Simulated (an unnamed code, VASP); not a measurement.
# Cross-check of SiO2 (Quartz high) between VASP and the unnamed code, part 2 of 3

One calculation is typed for both programs; each brings its own data sets. How far apart do they land? The cell is taken from a series of runs on this material, whose earlier steps may have relaxed, scaled, displaced or heated it; both programs get it as it stands.

VASP 6.6.1 and the unnamed code.

So far: Set-up; the unnamed code: zone-centre phonons, PBEsol.

## 3. VASP: zone-centre phonons, PBEsol

Level of this step: PBEsol; plane waves and PAW (Si, O) (VASP).

The same cell, functional and mesh now go to VASP, with its own data sets.

Lines of VASP's logs that name or quote its potential files are left out.

File INCAR:

```
SYSTEM = SiO2
PREC = Accurate
ENCUT = 600
EDIFF = 1E-08
NELM = 120
ISMEAR = 0
SIGMA = 0.01
LREAL = .FALSE.
ALGO = Normal
GGA = PS
NBANDS = 33
LORBIT = 11
LWAVE = .FALSE.
LCHARG = .FALSE.
ISIF = 2
IBRION = 8
LEPSILON = .TRUE.
LASPH = .TRUE.
GGA_COMPAT = .FALSE.
EFERMI = MIDGAP
KPAR = 2
```

File POSCAR:

```
SiO2
1.0
    5.0808409982      0.0000000000      0.0000000000
   -2.5404204991      4.4001373771      0.0000000000
    0.0000000000      0.0000000000      5.5596780396
Si O
3 6
Direct
    0.5000000000      0.5000000000      0.3333333333
    0.0000000000      0.5000000000      0.6666666667
    0.5000000000      0.0000000000      0.0000000000
    0.2077296705      0.7922703295      0.8333333333
    0.4154593410      0.2077296705      0.1666666667
    0.2077296705      0.4154593410      0.5000000000
    0.7922703295      0.2077296705      0.8333333333
    0.5845406590      0.7922703295      0.1666666667
    0.7922703295      0.5845406590      0.5000000000
```

File KPOINTS:

```
Automatic mesh
0
Gamma
6 6 4
0 0 0
```

The projector-augmented-wave data sets are Si and O (PBE family, release 64).

On the command line:

```bash
$ mpirun -np 2 vasp_std
```

Log:

```text
[banner, memory and clock lines left out]
running    2 mpi-ranks, on    1 nodes
 distrk:  each k-point on    1 cores,    2 groups
 distr:  one band on    1 cores,    1 groups

 POSCAR found type information on POSCAR SiO
 POSCAR found :  2 types and       9 ions
|                                                                             |
|               ----> ADVICE to this user running VASP <----                  |
|                                                                             |
|     You enforced a specific xc type in the INCAR file but a different       |
|     [... a line on the potential file left out ...]
|     I HOPE YOU KNOW WHAT YOU ARE DOING!                                     |
|                                                                             |

 LDA part: xc-table for (Slater+PW92), standard interpolation
 POSCAR, INCAR and KPOINTS ok, starting setup
 FFT: planning ... GRIDC
 FFT: planning ... GRID_SOFT
 FFT: planning ... GRID
 WAVECAR not read
 entering main loop
       N       E                     dE             d eps       ncg     rms          rms(c)
DAV:   1     0.305640014325E+03    0.30564E+03   -0.26701E+04  1386   0.149E+03
DAV:   2    -0.613197787498E+02   -0.36696E+03   -0.35596E+03  1846   0.319E+02
DAV:   3    -0.827335800338E+02   -0.21414E+02   -0.21318E+02  1739   0.817E+01
DAV:   4    -0.829854623542E+02   -0.25188E+00   -0.25162E+00  1748   0.990E+00
DAV:   5    -0.829893613891E+02   -0.38990E-02   -0.38970E-02  1716   0.121E+00    0.249E+01
DAV:   6    -0.740875246348E+02    0.89018E+01   -0.33594E+01  1619   0.308E+01    0.122E+01
DAV:   7    -0.740079376557E+02    0.79587E-01   -0.86853E-01  1658   0.465E+00    0.445E+00
DAV:   8    -0.739737594331E+02    0.34178E-01   -0.43685E-02  1699   0.159E+00    0.158E+00
DAV:   9    -0.739794254788E+02   -0.56660E-02   -0.20328E-02  1612   0.104E+00    0.350E-01
DAV:  10    -0.739821229122E+02   -0.26974E-02   -0.48091E-03  1668   0.346E-01    0.105E-01
DAV:  11    -0.739820671255E+02    0.55787E-04   -0.13612E-03  1716   0.212E-01    0.287E-02
DAV:  12    -0.739820767032E+02   -0.95777E-05   -0.41317E-05  1692   0.375E-02    0.220E-02
DAV:  13    -0.739820806178E+02   -0.39145E-05   -0.24817E-05  1708   0.259E-02    0.383E-03
DAV:  14    -0.739820809741E+02   -0.35633E-06   -0.82855E-07  1732   0.530E-03    0.783E-04
DAV:  15    -0.739820809660E+02    0.80672E-08   -0.81922E-08  1732   0.150E-03
   1 F= -.73982081E+02 E0= -.73982081E+02  d E =0.000000E+00
 Linear response reoptimize wavefunctions to high precision
DAV:   1    -0.739820809648E+02    0.12305E-08   -0.16536E-08  1732   0.698E-04
DAV:   2    -0.739820809647E+02    0.84583E-10   -0.30581E-10  1220   0.102E-04
 Linear response G [H, r] |phi>, progress :
  Direction:   1
       N       E                     dE             d eps       ncg     rms
RMM:   1    -0.181457910239E+03   -0.18146E+03    0.18811E+02  3120   0.968E+01
RMM:   2    -0.172315959501E+03    0.91420E+01   -0.10201E+01  2396   0.181E+01
RMM:   3    -0.172406045847E+03   -0.90086E-01   -0.17209E-01  2474   0.212E+00
RMM:   4    -0.172409416710E+03   -0.33709E-02   -0.47868E-03  2594   0.340E-01
RMM:   5    -0.172409499855E+03   -0.83145E-04   -0.43780E-04  2617   0.709E-02
RMM:   6    -0.172409504133E+03   -0.42773E-05   -0.27374E-04  2653   0.336E-02
RMM:   7    -0.172409504542E+03   -0.40920E-06   -0.27132E-04  2679   0.292E-02
RMM:   8    -0.172409505197E+03   -0.65545E-06   -0.27539E-04  2686   0.288E-02
RMM:   9    -0.172409505891E+03   -0.69411E-06   -0.26630E-04  2690   0.287E-02
RMM:  10    -0.172409507018E+03   -0.11263E-05   -0.21324E-04  2725   0.287E-02
 Linear response G [H, r] |phi>, progress :
  Direction:   2
       N       E                     dE             d eps       ncg     rms
RMM:   1    -0.180346205700E+03   -0.18035E+03    0.19417E+02  3108   0.967E+01
RMM:   2    -0.173195889972E+03    0.71503E+01   -0.97522E+00  2388   0.179E+01
RMM:   3    -0.173286683162E+03   -0.90793E-01   -0.16632E-01  2452   0.207E+00
RMM:   4    -0.173289469999E+03   -0.27868E-02   -0.60431E-03  2593   0.344E-01
RMM:   5    -0.173289452085E+03    0.17914E-04   -0.62184E-04  2621   0.698E-02
RMM:   6    -0.173289440881E+03    0.11204E-04   -0.31493E-04  2656   0.319E-02
RMM:   7    -0.173289438192E+03    0.26888E-05   -0.28175E-04  2679   0.275E-02
RMM:   8    -0.173289438138E+03    0.53535E-07   -0.28352E-04  2693   0.270E-02
RMM:   9    -0.173289438392E+03   -0.25328E-06   -0.29322E-04  2699   0.269E-02
RMM:  10    -0.173289439678E+03   -0.12859E-05   -0.34596E-04  2728   0.269E-02
 Linear response G [H, r] |phi>, progress :
  Direction:   3
       N       E                     dE             d eps       ncg     rms
RMM:   1    -0.179689402812E+03   -0.17969E+03    0.19896E+02  3076   0.962E+01
RMM:   2    -0.172732189477E+03    0.69572E+01   -0.10139E+01  2325   0.182E+01
[...]
RMM:   6    -0.520198730768E+00   -0.93077E-03   -0.17239E-05  2925   0.237E-02    0.801E-03
RMM:   7    -0.520647176838E+00   -0.44845E-03   -0.55903E-06  2776   0.119E-02    0.105E-03
RMM:   8    -0.520670247282E+00   -0.23070E-04   -0.59333E-07  2983   0.217E-03    0.484E-04
RMM:   9    -0.520679984310E+00   -0.97370E-05   -0.52778E-07  2925   0.159E-03    0.111E-04
RMM:  10    -0.520676203519E+00    0.37808E-05   -0.54487E-07  2928   0.117E-03    0.585E-05
[...]
first order change of Fermi-energy  -0.28023E-06
 force on displaced ion       1 direction 1 : -45.458   0.811  -0.000
 Born effective charge ion    1 direction 1 :   3.539  -0.305  -0.000
 Linear response progress:
  Degree of freedom:   2/  4
       N       E                     dE             d eps       ncg     rms          rms(c)
RMM:   1    -0.499438933925E-01   -0.49944E-01   -0.44389E-02 11711   0.153E+00
RMM:   2    -0.258682174708E-01    0.24076E-01   -0.35396E-03  6946   0.454E-01    0.260E-01
RMM:   3    -0.249749169247E-01    0.89330E-03   -0.18829E-04  7259   0.133E-01    0.147E-01
RMM:   4    -0.244456971761E-01    0.52922E-03   -0.56961E-04  7314   0.123E-01    0.268E-02
RMM:   5    -0.243963370403E-01    0.49360E-04   -0.97353E-06  7262   0.286E-02    0.107E-02
RMM:   6    -0.243802294160E-01    0.16108E-04    0.22804E-06  7008   0.159E-02    0.382E-03
RMM:   7    -0.243831302479E-01   -0.29008E-05   -0.33039E-06  6941   0.567E-03    0.203E-03
RMM:   8    -0.243854652226E-01   -0.23350E-05    0.32399E-06  7328   0.298E-03    0.430E-04
RMM:   9    -0.243861795680E-01   -0.71435E-06    0.11766E-06  7374   0.800E-04    0.266E-04
RMM:  10    -0.243868214214E-01   -0.64185E-06   -0.58176E-07  7339   0.511E-04    0.663E-05
RMM:  11    -0.243866423688E-01    0.17905E-06   -0.56623E-07  7585   0.270E-04    0.195E-05
RMM:  12    -0.243866404108E-01    0.19580E-08   -0.84526E-07  7674   0.218E-04    0.109E-05
RMM:  13    -0.243865901465E-01    0.50264E-07   -0.35531E-07  7765   0.210E-04    0.501E-06
RMM:  14    -0.243866442076E-01   -0.54061E-07   -0.85326E-07  8007   0.205E-04    0.105E-06
RMM:  15    -0.243866178794E-01    0.26328E-07   -0.67375E-07  8170   0.202E-04    0.695E-07
RMM:  16    -0.243865973847E-01    0.20495E-07   -0.22859E-07  8402   0.201E-04    0.254E-07
RMM:  17    -0.243865582884E-01    0.39096E-07    0.15635E-07  8608   0.200E-04    0.306E-07
RMM:  18    -0.243865779636E-01   -0.19675E-07    0.19575E-07  8801   0.199E-04    0.218E-07
RMM:  19    -0.243865585523E-01    0.19411E-07    0.11341E-07  8922   0.199E-04    0.199E-07
RMM:  20    -0.243865685984E-01   -0.10046E-07    0.43294E-08  9074   0.199E-04    0.135E-07
RMM:  21    -0.243865634930E-01    0.51054E-08   -0.21625E-07  9213   0.198E-04    0.998E-08
 first order change of Fermi-energy   0.64199E-05
 force on displaced ion       1 direction 3 :   0.000   0.000 -47.945
 Born effective charge ion    1 direction 3 :   0.000   0.000   3.446
 Linear response progress:
  Degree of freedom:   3/  4
       N       E                     dE             d eps       ncg     rms          rms(c)
RMM:   1    -0.376756209480E+00   -0.37676E+00    0.30540E-01  9972   0.309E+00
RMM:   2    -0.369546433561E+00    0.72098E-02   -0.85814E-03  8432   0.461E-01    0.243E-01
RMM:   3    -0.370557392322E+00   -0.10110E-02   -0.17421E-03  8715   0.191E-01    0.128E-01
RMM:   4    -0.372250160511E+00   -0.16928E-02   -0.91863E-04  8294   0.139E-01    0.350E-02
RMM:   5    -0.372474731321E+00   -0.22457E-03   -0.66682E-05  9340   0.340E-02    0.153E-02
RMM:   6    -0.372401219517E+00    0.73512E-04   -0.11453E-05  9354   0.139E-02    0.297E-03
RMM:   7    -0.372435064736E+00   -0.33845E-04   -0.95890E-07  9519   0.432E-03    0.121E-03
RMM:   8    -0.372429679956E+00    0.53848E-05   -0.15768E-07  9287   0.157E-03    0.389E-04
RMM:   9    -0.372427448657E+00    0.22313E-05   -0.21866E-07  9442   0.915E-04    0.161E-04
RMM:  10    -0.372427433719E+00    0.14939E-07   -0.64435E-07  9432   0.787E-04    0.580E-05
RMM:  11    -0.372427588657E+00   -0.15494E-06   -0.34776E-07  9730   0.713E-04    0.270E-05
RMM:  12    -0.372427663304E+00   -0.74647E-07   -0.30677E-07  9989   0.688E-04    0.983E-06
RMM:  13    -0.372427635333E+00    0.27971E-07   -0.88720E-08 10292   0.677E-04    0.300E-06
RMM:  14    -0.372427644521E+00   -0.91889E-08   -0.53262E-08 10568   0.673E-04    0.211E-06
 first order change of Fermi-energy   0.23091E+00
 force on displaced ion       4 direction 1 : -16.091 -14.524 -13.545
 Born effective charge ion    4 direction 1 :  -1.356  -0.564  -0.447
 Linear response progress:
  Degree of freedom:   4/  4
       N       E                     dE             d eps       ncg     rms          rms(c)
RMM:   1    -0.379680292277E+00   -0.37968E+00    0.34649E-01  9660   0.310E+00
RMM:   2    -0.373013164613E+00    0.66671E-02   -0.89687E-03  8364   0.472E-01    0.275E-01
RMM:   3    -0.373719356778E+00   -0.70619E-03   -0.18155E-03  8138   0.199E-01    0.149E-01
RMM:   4    -0.375688590172E+00   -0.19692E-02   -0.21410E-03  9124   0.181E-01    0.424E-02
RMM:   5    -0.375535131056E+00    0.15346E-03   -0.78149E-05  9112   0.404E-02    0.742E-03
RMM:   6    -0.375622283312E+00   -0.87152E-04   -0.54930E-06  9529   0.961E-03    0.312E-03
RMM:   7    -0.375586828959E+00    0.35454E-04   -0.14613E-06  9254   0.379E-03    0.140E-03
RMM:   8    -0.375593583990E+00   -0.67550E-05   -0.77035E-07  9488   0.174E-03    0.379E-04
RMM:   9    -0.375592920861E+00    0.66313E-06   -0.94637E-07  9068   0.119E-03    0.139E-04
RMM:  10    -0.375593513761E+00   -0.59290E-06   -0.10369E-06  9606   0.741E-04    0.546E-05
RMM:  11    -0.375593577172E+00   -0.63411E-07   -0.82341E-07  9555   0.687E-04    0.255E-05
RMM:  12    -0.375593645765E+00   -0.68593E-07   -0.10200E-06  9962   0.672E-04    0.729E-06
RMM:  13    -0.375593675187E+00   -0.29422E-07   -0.88885E-07 10181   0.658E-04    0.373E-06
RMM:  14    -0.375593639079E+00    0.36108E-07   -0.96307E-07 10479   0.653E-04    0.942E-07
[...]
RMM:  20    -0.375593627575E+00   -0.24809E-08   -0.76898E-07 11878   0.643E-04    0.272E-07
RMM:  21    -0.375593624974E+00    0.26007E-08   -0.77214E-07 12011   0.643E-04    0.235E-07
RMM:  22    -0.375593619487E+00    0.54873E-08   -0.66242E-07 12164   0.643E-04    0.178E-07
RMM:  23    -0.375593624127E+00   -0.46399E-08   -0.70437E-07 12275   0.642E-04    0.142E-07
RMM:  24    -0.375593618035E+00    0.60917E-08   -0.73109E-07 12411   0.642E-04    0.176E-07
RMM:  25    -0.375593622280E+00   -0.42449E-08   -0.71730E-07 12495   0.642E-04    0.117E-07
RMM:  26    -0.375593618887E+00    0.33935E-08   -0.73516E-07 12624   0.642E-04    0.132E-07
RMM:  27    -0.375593621456E+00   -0.25695E-08   -0.72121E-07 12664   0.642E-04    0.902E-08
 first order change of Fermi-energy  -0.18081E-04
 force on displaced ion       4 direction 3 : -13.542 -23.454 -24.717
 Born effective charge ion    4 direction 3 :  -0.446  -0.772  -1.723
 Born effective charges drift removed
 Linear response finished
```

(Part 2 of 3 ends here.)

[Lines on the potential files, build, host, timing and source positions are cut from VASP's logs without a mark.]

[Logs are printed without paths, hosts, clocks, repeated set-up lines and the standing remarks that a program may print on its own settings, such as how far it seeks lower states.]

[Hosts, paths, dates, database ids (printed as entryN), source tags and the programs' standing remarks are cut or masked in the printed files.]

[VASP runs that did not converge can be left out without a line of their own.]
